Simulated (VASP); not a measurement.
# ZrW (P-6m2) in VASP: notebook

The runs below take ZrW through single point, with PBEsol.

Program: VASP 6.6.1. These are calculated values, not measurements. Logs are shortened: lines on timing, memory, paths and dates and some standing lists are left out, and cuts for length are marked.

### Step 1. The cell of the first run

Symmetry: P-6m2, No. 187, hexagonal system. The conventional cell has a = 3.061 Å, b = 3.061 Å, c = 4.936 Å, α = 90.00°, β = 90.00°, γ = 120.00°. Within 4.0 Å of Zr (site symmetry -6m2) lie 6 W at 3.04 Å and 6 Zr at 3.06 Å. W (site symmetry -6m2) has 6 Zr at 3.04 Å and 6 W at 3.06 Å within 4.0 Å.

### Step 2. Single point, PBEsol (Ru replaced by Zr, lengths x 1.056, strained)

Input file INCAR:

```
SYSTEM = ZrW
ALGO = Normal
EDIFF = 1E-6
ENCUT = 520
GGA = PS
ISIF = 2
ISMEAR = 0
LASPH = .TRUE.
LCHARG = .FALSE.
LREAL = .FALSE.
LWAVE = .FALSE.
NBANDS = 20
NELM = 100
PREC = Accurate
SIGMA = 0.1
```

Input file KPOINTS:

```
k-points
0
G
  15 15 8
  0 0 0
```

Input file POSCAR:

```
ZrW
1.0
    3.0606186516      0.0000000000      0.0000000000
   -1.5303093258      2.6505735036      0.0000000000
    0.0000000000      0.0000000000      4.9360894876
Zr W
1 1
Direct
    0.0000000000      0.0000000000      0.5000000000
    0.6666666700      0.3333333300      0.0000000000
```

Potentials or basis: VASP PAW PBE potentials, release 64 (Zr_sv, W_sv).

Launch:

```bash
$ cat potpaw_PBE.64/Zr_sv/POTCAR potpaw_PBE.64/W_sv/POTCAR > POTCAR
$ mpirun -np 1 vasp_std > vasp.out
```

OUTCAR:

```text
SYSTEM = ZrW
   EDIFF = 1E-6
   ENCUT = 520
   GGA = PS
   ISIF = 2
   ISMEAR = 0
   LASPH = .TRUE.
   LREAL = .FALSE.
   NELM = 100
   PREC = Accurate

 ion  position               nearest neighbor table
   1  0.000  0.000  0.500-   2 3.04   2 3.04   2 3.04   2 3.04   2 3.04   2 3.04
   2  0.667  0.333  0.000-   1 3.04   1 3.04   1 3.04   1 3.04   1 3.04   1 3.04

  LATTYP: Found a hexagonal cell.
 ALAT       =     3.0606186516
 C/A-ratio  =     1.6127750790

  Lattice vectors:

 A1 = (   3.0606186516,   0.0000000000,   0.0000000000)
 A2 = (  -1.5303093258,   2.6505735036,   0.0000000000)
 A3 = (   0.0000000000,   0.0000000000,   4.9360894876)

Analysis of symmetry for initial positions (statically):
=====================================================================
 Subroutine PRICEL returns:
 Original cell was already a primitive cell.

 Routine SETGRP: Setting up the symmetry group for a
 hexagonal supercell.

 Subroutine GETGRP returns: Found 12 space group operations
 (whereof 12 operations were pure point group operations)
 out of a pool of 24 trial point group operations.

The static configuration has the point symmetry D_3h.

Analysis of symmetry for dynamics (positions and initial velocities):
=====================================================================
 Subroutine PRICEL returns:
 Original cell was already a primitive cell.

 Routine SETGRP: Setting up the symmetry group for a
 hexagonal supercell.

 Subroutine GETGRP returns: Found 12 space group operations
 (whereof 12 operations were pure point group operations)
 out of a pool of 24 trial point group operations.

The dynamic configuration has the point symmetry D_3h.

 Subroutine INISYM returns: Found 12 space group operations
 (whereof 12 operations are pure point group operations),
 and found     1 'primitive' translations

----------------------------------------------------------------------------------------

                                     Primitive cell

  volume of cell :      40.0435

  direct lattice vectors                    reciprocal lattice vectors
     3.060618652  0.000000000  0.000000000     0.326731329  0.188638421  0.000000000
    -1.530309326  2.650573504  0.000000000     0.000000000  0.377276842  0.000000000
     0.000000000  0.000000000  4.936089488     0.000000000  0.000000000  0.202589520

  length of vectors
     3.060618652  3.060618652  4.936089488     0.377276842  0.377276842  0.202589520

  position of ions in fractional coordinates (direct lattice)
     0.000000000  0.000000000  0.500000000
     0.666666670  0.333333330  0.000000000

  ion indices of the primitive-cell ions
   primitive index   ion index
                 1           1
                 2           2

----------------------------------------------------------------------------------------

 KPOINTS: k-points

Automatic generation of k-mesh.
 Grid dimensions read from file:
 generate k-points for:   15   15    8

 Generating k-lattice:

  Cartesian coordinates                     Fractional coordinates (reciprocal lattice)
     0.021782089  0.012575895  0.000000000     0.066666667  0.000000000  0.000000000
     0.000000000  0.025151789  0.000000000     0.000000000  0.066666667  0.000000000
     0.000000000  0.000000000  0.025323690     0.000000000  0.000000000  0.125000000

  Length of vectors
     0.025151789  0.025151789  0.025323690

  Shift w.r.t. Gamma in fractional coordinates (k-lattice)
     0.000000000  0.000000000  0.000000000

 Subroutine IBZKPT returns following result:
 ===========================================

 Found    135 irreducible k-points:

 Following reciprocal coordinates:
            Coordinates               Weight
  0.000000  0.000000  0.000000      1.000000
  0.066667  0.000000  0.000000      6.000000
  0.133333  0.000000  0.000000      6.000000
  0.200000  0.000000  0.000000      6.000000
  0.266667  0.000000  0.000000      6.000000
  0.333333  0.000000  0.000000      6.000000
[... 16 lines left out ...]
  0.333333  0.200000  0.000000     12.000000
  0.400000  0.200000  0.000000      6.000000
 [... further k-points ...]
   k-points           NKPTS =    135   k-points in BZ     NKDIM =    135   number of bands    NBANDS=     20
   number of dos      NEDOS =    301   number of ions     NIONS =      2
   total plane-waves  NPLWV =  23040
   dimension x,y,z NGX =    24 NGY =   24 NGZ =   40
   dimension x,y,z NGXF=    48 NGYF=   48 NGZF=   80
   ions per type =               1   1
   NGX,Y,Z   is equivalent  to a cutoff of  13.04, 13.04, 13.47 a.u.
   NGXF,Y,Z  is equivalent  to a cutoff of  26.07, 26.07, 26.94 a.u.
 SYSTEM =  ZrW
   PREC   = accura    normal or accurate (medium, high low for compatibility)
   ISTART =      0    job   : 0-new  1-cont  2-samecut
   ICHARG =      2    charge: 1-file 2-atom 10-const
   ISPIN  =      1    spin polarized calculation?
   LNONCOLLINEAR =      F non collinear calculations
   LSORBIT =      F    spin-orbit coupling
   LASPH  =      T    aspherical Exc in radial PAW
   ENCUT  =  520.0 eV  38.22 Ry    6.18 a.u.   5.69  5.69  9.18*2*pi/ulx,y,z
   NELM   =    100;   NELMIN=  2; NELMDL= -5     # of ELM steps
   EDIFF  = 0.1E-05   stopping-criterion for ELM
   LREAL  =      F    real-space projection
   EDIFFG = 0.1E-04   stopping-criterion for IOM
   NSW    =      0    number of steps for IOM
   IBRION =     -1    ionic relax: 0-MD 1-quasi-New 2-CG
   NFREE  =      0    steps in history (QN), initial steepest desc. (CG)
   ISIF   =      2    stress and relaxation
   ISYM   =      2    0-nonsym 1-usesym 2-fastsym
   POTIM  = 0.5000    time-step for ionic-motion
   TEBEG  =    0.0;   TEEND  =   0.0 temperature during run
   PSTRESS=    0.0 pullay stress
   NELECT =      26.0000    total number of electrons
   NUPDOWN=      -1.0000    fix difference up-down
   EMIN   =  10.00;   EMAX   =-10.00  energy-range for DOS
   EFERMI =   0.00;   METHOD = LEGACY
   ISMEAR =     0;   SIGMA  =   0.10  broadening in eV -4-tet -1-fermi 0-gaus
   EFERMI_NEDOS =   21; number of points for ismear=-14 and -15
   IALGO  =     38    algorithm
   IMIX   =      4    mixing-type and parameters
     AMIX     =   0.40;   BMIX     =  1.00
     AMIX_MAG =   1.60;   BMIX_MAG =  1.00
  volume/ion in A,a.u.               =      20.02       135.11
  Fermi-wavevector in a.u.,A,eV,Ry     =   1.417605  2.678885 27.342323  2.009604
  Thomas-Fermi vector in A             =   2.538818
   LORBIT       =      0    0 simple, 1 ext, 2 COOP (PROOUT), +10 PAW based schemes
   GGA     = PS    functional components
   LHFCALC =     F    Hartree Fock is set to
   AEXX    =    0.0000 exact exchange contribution
   IVDW    =     0    specifies the selected vdW correction
   LEPSILON=     F    determine dielectric tensor
   LRPA    =     F    only Hartree local field effects (RPA)
 non-spin polarized calculation
 Gauss-broadening in eV      SIGMA  =   0.10
  energy-cutoff  :      520.00
  volume of cell :       40.04
 maximum number of plane-waves:      1096
 NGX is ok and might be reduce to    24
   NGX = 11   NGY = 11   NGZ = 19

 number of electron      26.0000002 magnetization

 Free energy of the ion-electron system (eV)
  ---------------------------------------------------
  ext. energy  EPLUGINS =         0.00000000
  ---------------------------------------------------
  free energy    TOTEN  =       -21.68948554 eV

  energy without entropy =      -21.67456815  energy(sigma->0) =      -21.68202684

 E-fermi :   9.2959     XC(G=0): -12.1821

 val. band max:        9.2952138068   @ k =   0.3333   0.0000   0.1250
 cond. band min:       9.3091824337   @ k =   0.3333   0.2667   0.1250
 fundamental gap:      0.0139686270
 Fermi energy:         9.2958703199

 k-point     1 :       0.0000    0.0000    0.0000
  band No.  band energies     occupation
      1     -64.5704      2.00000
      2     -39.1256      2.00000
      3     -28.7388      2.00000
      4     -28.4986      2.00000
      5     -28.4986      2.00000
      6     -17.1602      2.00000
[... 12 lines left out ...]
     19      13.9399      0.00000
     20      13.9399      0.00000

 k-point     2 :       0.0667    0.0000    0.0000
  band No.  band energies     occupation
      1     -64.5692      2.00000
      2     -39.1186      2.00000
      3     -28.7359      2.00000
      4     -28.5176      2.00000
      5     -28.5032      2.00000
      6     -17.1538      2.00000
[... 12 lines left out ...]
     19      14.0000      0.00000
     20      14.3344      0.00000

 k-point     3 :       0.1333    0.0000    0.0000
  band No.  band energies     occupation
      1     -64.5660      2.00000
      2     -39.0988      2.00000
      3     -28.7275      2.00000
      4     -28.5709      2.00000
      5     -28.5161      2.00000
      6     -17.1355      2.00000
[... 12 lines left out ...]
     19      14.1441      0.00000
     20      15.2610      0.00000

 k-point     4 :       0.2000    0.0000    0.0000
  band No.  band energies     occupation
      1     -64.5611      2.00000
      2     -39.0694      2.00000
      3     -28.7151      2.00000
      4     -28.6487      2.00000
      5     -28.5349      2.00000
      6     -17.1083      2.00000
[... 12 lines left out ...]
     19      14.3054      0.00000
     20      16.3946      0.00000

 k-point     5 :       0.2667    0.0000    0.0000
  band No.  band energies     occupation
      1     -64.5556      2.00000
      2     -39.0354      2.00000
      3     -28.7369      2.00000
      4     -28.7008      2.00000
      5     -28.5565      2.00000
      6     -17.3003      2.00000
[... 12 lines left out ...]
     19      14.4380      0.00000
     20      17.5580      0.00000

 k-point     6 :       0.3333    0.0000    0.0000
  band No.  band energies     occupation
      1     -64.5503      2.00000
      2     -39.0026      2.00000
      3     -28.8202      2.00000
      4     -28.6872      2.00000
      5     -28.5770      2.00000
      6     -17.5192      2.00000
[... 12 lines left out ...]
     19      14.5273      0.00000
     20      17.8093      0.00000

 k-point     7 :       0.4000    0.0000    0.0000
  band No.  band energies     occupation
      1     -64.5462      2.00000
      2     -38.9768      2.00000
      3     -28.8846      2.00000
      4     -28.6765      2.00000
      5     -28.5930      2.00000
      6     -17.6862      2.00000
[... 12 lines left out ...]
     19      14.5989      0.00000
     20      17.6382      0.00000
[... 277 lines left out ...]
 k-point    20 :       0.4000    0.1333    0.0000
  band No.  band energies     occupation
      1     -64.5428      2.00000
      2     -38.9559      2.00000
      3     -28.8980      2.00000
      4     -28.6679      2.00000
      5     -28.6462      2.00000
      6     -17.7182      2.00000
[... 12 lines left out ...]
     19      15.3067      0.00000
     20      16.6721      0.00000

 k-point    21 :       0.2000    0.2000    0.0000
  band No.  band energies     occupation
      1     -64.5490      2.00000
      2     -38.9947      2.00000
      3     -28.8021      2.00000
      4     -28.6839      2.00000
      5     -28.6215      2.00000
      6     -17.4686      2.00000
[... 12 lines left out ...]
     19      14.2951      0.00000
     20      17.9650      0.00000

 k-point    22 :       0.2667    0.2000    0.0000
  band No.  band energies     occupation
      1     -64.5451      2.00000
      2     -38.9704      2.00000
      3     -28.8416      2.00000
      4     -28.6738      2.00000
      5     -28.6587      2.00000
      6     -17.5705      2.00000
[... 12 lines left out ...]
     19      14.9957      0.00000
     20      17.4993      0.00000

 k-point    23 :       0.3333    0.2000    0.0000
  band No.  band energies     occupation
      1     -64.5425      2.00000
      2     -38.9538      2.00000
      3     -28.8663      2.00000
      4     -28.6858      2.00000
      5     -28.6670      2.00000
      6     -17.6342      2.00000
[... 12 lines left out ...]
     19      15.1695      0.00000
     20      16.6528      0.00000

 k-point    24 :       0.4000    0.2000    0.0000
  band No.  band energies     occupation
      1     -64.5415      2.00000
      2     -38.9479      2.00000
      3     -28.8747      2.00000
      4     -28.6958      2.00000
      5     -28.6646      2.00000
      6     -17.6558      2.00000
[... 12 lines left out ...]
     19      15.0174      0.00000
     20      16.4509      0.00000

 [... further k-points ...]

------------------------ aborting loop because EDIFF is reached ----------------------------------------

  FORCE on cell =-STRESS in cart. coord.  units (eV):
  Direction    XX          YY          ZZ          XY          YZ          ZX
  --------------------------------------------------------------------------------------
  -------------------------------------------------------------------------------------
  Total       -3.5052072     -3.5052072     -2.1467162     -0.0000000      0.0000000     -0.0000000
  in kB     -140.2465478   -140.2465478    -85.8920798     -0.0000000      0.0000000     -0.0000000
  external PRESSURE =    -122.1283918 kB  Pullay stress =       0.0000000 kB

 VOLUME and BASIS-vectors are now :
 -----------------------------------------------------------------------------
  energy-cutoff  :      520.00
  volume of cell :       40.04
      direct lattice vectors                 reciprocal lattice vectors
     3.060618652  0.000000000  0.000000000     0.326731329  0.188638421  0.000000000
    -1.530309326  2.650573504  0.000000000     0.000000000  0.377276842  0.000000000
     0.000000000  0.000000000  4.936089488     0.000000000  0.000000000  0.202589520

 POSITION                                       TOTAL-FORCE (eV/Angst)
 -----------------------------------------------------------------------------------
      0.00000      0.00000      2.46804         0.000000      0.000000      0.000000
      1.53031      0.88352      0.00000        -0.000000      0.000000      0.000000
 -----------------------------------------------------------------------------------
    total drift:                               -0.000017      0.000010      0.000000

  FREE ENERGIE OF THE ION-ELECTRON SYSTEM (eV)
  ---------------------------------------------------
  free  energy   TOTEN  =       -21.6894855354 eV

  energy  without entropy=      -21.6745681501  energy(sigma->0) =      -21.68202684
```

It took 44 s on 1 thread of AMD EPYC 9R45 (Zen 5), shared host; peak memory 0.21 GiB.

Results:

* Free energy: -21.6895 eV
* Pressure: -12.2 GPa
* Band gap on the k mesh: zero (band 13 reaches 10.10 eV, above the bottom of band 14 at 8.99 eV)

Caveat: the cell differs from its parent crystal (Ru replaced by Zr, lengths x 1.056, strained); the PAW data sets were made with another functional, which shifts forces and pressure a little; spin-orbit coupling is left out, which moves the levels of the heavy elements.

### Step 3. Single point, PBEsol (Ru replaced by Zr, lengths x 1.056, strained)

Input file INCAR:

```
PREC = Accurate
ENCUT = 520
EDIFF = 1E-6
ISMEAR = 0
SIGMA = 0.1
LREAL = F
LASPH = T
NELM = 60
ALGO = Normal
ISIF = 2
LWAVE = F
LCHARG = F
GGA = PS
NBANDS = 20
```

Input file KPOINTS:

```
Automatic mesh
0
Gamma
  6 6 4
```

POSCAR is that of step 2.

Potentials or basis: VASP PAW PBE potentials, release 64 (Zr_sv, W_sv).

Launch:

```bash
$ cat potpaw_PBE.64/Zr_sv/POTCAR potpaw_PBE.64/W_sv/POTCAR > POTCAR
$ mpirun -np 1 vasp_std > vasp.out
```

It took 11 s on 1 thread of Intel Xeon Platinum 8375C at 2.90GHz (Ice Lake), shared host; peak memory 0.17 GiB.

It converged, with:

| Property | Result |
| --- | --- |
| Free energy | -21.6740 eV |
| Pressure | -12.0 GPa |
| Band gap on the k mesh | zero (band 13 reaches 10.19 eV, above the bottom of band 14 at 9.15 eV) |

Stress tensor (GPa, compression positive):
```
-14.07   0.00   0.00
  0.00 -14.07   0.00
  0.00   0.00  -7.74
```

Levels at points of the mesh, in eV from the Fermi level:
```tsv
k point	band 10	band 11	band 12	band 13	band 14	band 15	band 16	band 17
(0.00, 0.00, 0.00)	-3.89	-0.15	-0.15	0.34	1.05	1.38	1.38	1.44
(0.50, 0.00, 0.00)	-3.20	-2.94	-0.61	-0.12	0.26	0.92	3.87	5.35
(0.00, 0.00, 0.50)	-4.23	-1.00	-0.32	-0.32	-0.10	0.45	0.45	3.11
(0.50, 0.00, 0.50)	-3.54	-2.09	-1.58	0.94	1.07	2.11	2.64	3.96
```

Caveat: the k points lie up to 0.40 Å⁻¹ apart; the cell differs from its parent crystal (Ru replaced by Zr, lengths x 1.056, strained); the PAW data sets were made with another functional, which shifts forces and pressure a little; spin-orbit coupling is left out, which moves the levels of the heavy elements.
